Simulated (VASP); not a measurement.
# CaAs2Pd2 with rev-vdW-DF2: from relaxation to properties, part 6 of 6

What structure and properties does rev-vdW-DF2 give CaAs2Pd2, and how near are they to the measured ones? The start is a computed cell from the Materials Project.

VASP 6.6.1; rev-vdW-DF2; plane waves and PAW (Ca_sv, As, Pd).

So far. Step 12 (Volume scan with rev-vdW-DF2 (run 6)): The run ends at a pressure of -3.59 GPa, with forces up to 0.17 eV/Å.

**13. Volume scan with rev-vdW-DF2 (run 7)**

A prediction first. A parabola through the 6 pressures of evenly scaled cells so far, P = 0.01 -101.0 t +240 t² GPa with t = ln(V/V₁) and V₁ the volume at scale 1, gives -5.06 GPa at t = +0.0583.

File INCAR:

```
SYSTEM = CaAs2Pd2
PREC = Accurate
ENCUT = 400
EDIFF = 1E-06
NELM = 100
ISMEAR = 1
SIGMA = 0.2
LREAL = .FALSE.
ALGO = Normal
GGA = MK
AGGAC = 0
LUSE_VDW = .TRUE.
PARAM1 = 0.1234
PARAM2 = 0.711357
ZAB_VDW = -1.8867
LASPH = .TRUE.
NBANDS = 26
LORBIT = 11
LWAVE = .FALSE.
LCHARG = .FALSE.
KPAR = 4
ISIF = 2
```

File POSCAR:

```
CaAs2Pd2
1.0
   -2.2009503261      2.2009503261      5.2146144474
    2.2009503261     -2.2009503261      5.2146144474
    2.2009503261      2.2009503261     -5.2146144474
Ca As Pd
1 2 2
Direct
    0.0000000000      0.0000000000      0.0000000000
    0.3790456275      0.3790456275      0.0000000000
    0.6209543725      0.6209543725      0.0000000000
    0.7500000000      0.2500000000      0.5000000000
    0.2500000000      0.7500000000      0.5000000000
```

File KPOINTS:

```
Automatic mesh
0
Gamma
7 7 7
0 0 0
```

The projector-augmented-wave data sets are Ca_sv, As and Pd (PBE family, release 64).

Launch:

```
> mpirun -np 4 vasp_std
```

The program printed:

```text
[... set-up lines as in an earlier step ...]
 entering main loop
       N       E                     dE             d eps       ncg     rms          rms(c)
DAV:   1     0.233373550342E+03    0.23337E+03   -0.16331E+04  2080   0.117E+03
DAV:   2    -0.435447755293E+01   -0.23773E+03   -0.23237E+03  2288   0.291E+02
DAV:   3    -0.154863655260E+02   -0.11132E+02   -0.10942E+02  3026   0.573E+01
DAV:   4    -0.158717646487E+02   -0.38540E+00   -0.38439E+00  3390   0.916E+00
[...]
DAV:  11    -0.154861176866E+02   -0.61559E-04   -0.20740E-04  2718   0.802E-02    0.195E-02
DAV:  12    -0.154861158600E+02    0.18266E-05   -0.38254E-05  2732   0.425E-02    0.659E-03
DAV:  13    -0.154861157722E+02    0.87749E-07   -0.54055E-06  2542   0.171E-02
   1 F= -.15486116E+02 E0= -.15488812E+02  d E =0.808891E-02
```

The job ended after 1.8 min (4 MPI ranks of AMD EPYC 7R43, shared host; peak memory 2.4 GiB; 7 min of CPU time).

From OUTCAR (step 13):

```text
  Total       -3.2048479     -3.2048479     -3.2251384      0.0000000     -0.0000000      0.0000000
  in kB      -50.8177382    -50.8177382    -51.1394748      0.0000000     -0.0000000      0.0000000
  external PRESSURE =     -50.9249837 kB  Pullay stress =       0.0000000 kB

 POSITION                                       TOTAL-FORCE (eV/Angst)
 -----------------------------------------------------------------------------------
      0.00000      0.00000      0.00000         0.000000      0.000000     -0.000000
      0.00000      0.00000      3.95315        -0.000000     -0.000000     -0.250320
      0.00000      0.00000      6.47608         0.000000      0.000000      0.250320
      0.00000      2.20095      2.60731         0.000000      0.000000      0.000000
      2.20095      0.00000      2.60731         0.000000      0.000000      0.000000
 -----------------------------------------------------------------------------------
    total drift:                                0.000000     -0.000000     -0.000000

  FREE ENERGIE OF THE ION-ELECTRON SYSTEM (eV)
  ---------------------------------------------------
  free  energy   TOTEN  =       -15.4861157722 eV

  energy  without entropy=      -15.4942046811  energy(sigma->0) =      -15.48881208

[... 1 part as in an earlier step ...]

[... 2 further parts left out ...]
[key lines of the parts left out:]
E-fermi :   6.1743
```

The pressure falls from -3.59 to -5.09 GPa. The parabola predicted -5.06 GPa, +0.03 GPa off.

**14. Comparing the runs**

Times are for 4 MPI ranks of AMD EPYC 7R43, shared host. The runs compared:

```
no.  volume scale  energy above the lowest point (meV/atom)  pressure (GPa)     time  memory (GiB)
  1          0.94                                     25.63           7.191     93 s           2.4
  2          0.96                                     11.31           4.527     97 s           2.4
  3          0.98                                      2.96           2.149  1.7 min           2.4
  4             1                                         0         0.01701  1.7 min           2.4
  5          1.02                                      1.87          -1.888  1.9 min           2.4
  6          1.04                                      8.07          -3.587  1.9 min           2.4
  7          1.06                                     18.11          -5.092  1.8 min           2.4
```

**15. Fit for rev-vdW-DF2**

This step: Birch-Murnaghan fit, rev-vdW-DF2; plane waves and PAW (VASP 6.6.1).

No new run; the numbers come from the runs before.

This step gave:

```yaml
pressure_derivative_of_the_bulk_modulus: 4.488
r_m_s_error_of_the_fit: 7.84e-6 eV/atom
minimum_inside_the_sampled_range: yes
bulk_modulus: 100.3 GPa
equilibrium_volume_of_the_fit: 19.10 Å³/atom
```

Energy above the fitted minimum against volume:

```
volume (Å³/atom)  energy above the fitted minimum (eV/atom)
          17.921                                     0.0256
          18.302                                     0.0113
          18.683                                    0.00297
          19.065                                     1.3e-5
          19.446                                    0.00189
          19.827                                    0.00808
          20.208                                     0.0181
```

The fitted volume lies +0.19 % from the relaxed one. At a finite cutoff and mesh the minimum of the energy and the zero of the stress don't quite coincide, and the relaxation stops at a threshold. The atoms bear forces along the scan, since they were held; freeing them would lower the modulus.

**16. Summary of results**

| Quantity | Value |
| --- | --- |
| relaxed volume | 19.06 Å³/atom |
| relaxed conventional cell a, b, c | 4.317, 4.317, 10.229 Å |
| space group after relaxing, within 0.02 Å | I4/mmm (No. 139) |
| band gap | none, a metal |
| DOS at the Fermi level | 1.97 states/eV/cell |
| highest zone-centre mode | 240 cm⁻¹ |
| bulk modulus from the fit | 100 GPa |
| volume from the fit | 19.1 Å³/atom |

**Reading.** With rev-vdW-DF2, CaAs2Pd2 relaxes to 19.06 Å³/atom in space group I4/mmm (held by the symmetry of the run), comes out as a metal and has a bulk modulus of 100 GPa at fixed shape and positions, an upper bound. Band structure (rev-vdW-DF2): Of the bands kept, 2 cross the Fermi level on this path. Vibrations at Γ (rev-vdW-DF2): The highest mode in this list at Γ, 240.2 cm⁻¹, is mostly motion of As (100 % of the kinetic energy). Spin-orbit coupling is left out; it would split some degenerate bands. Modes at Γ alone can't show that the crystal is stable at other wave vectors. No search among competing phases was made, and a listed structure need not be the one stable at ambient conditions. All values are for a static lattice at zero temperature.

Calculation against experiment:

| quantity | measured | rev-vdW-DF2 |
| --- | --- | --- |
| lattice constant a (Å) | 4.2824 | 4.317 (+0.8 %) |
| lattice constant c (Å) | 10.088 | 10.229 (+1.4 %) |

Measured values from arxiv:1304.7148 (2013).

**Verdict.** The lattice constant a is off by +0.8 %: fair agreement. The lattice constant c is off by +1.4 %: fair agreement. The grades are ours: good and fair within 0.7 and 1.5 % for the lattice constant a and 0.8 and 2 % for the lattice constant c. Zero-point motion and thermal expansion are not in the computed lattice constants. As a rule both would widen the computed cell, so the excess over experiment is if anything larger than shown.

[Lines on the potential files, build, host, timing and source positions are cut from VASP's logs without a mark.]

[Logs are printed without paths, hosts, clocks, repeated set-up lines and the standing remarks that a program may print on its own settings, such as how far it seeks lower states.]

[Hosts, paths, dates, database ids (printed as entryN), source tags and the programs' standing remarks are cut or masked in the printed files.]

[A measured line is paired with the nearest computed mode of its activity, which favours agreement.]

[In band tables of VASP the shares of atoms and orbitals are scaled to a sum of 1 inside the atoms' spheres.]
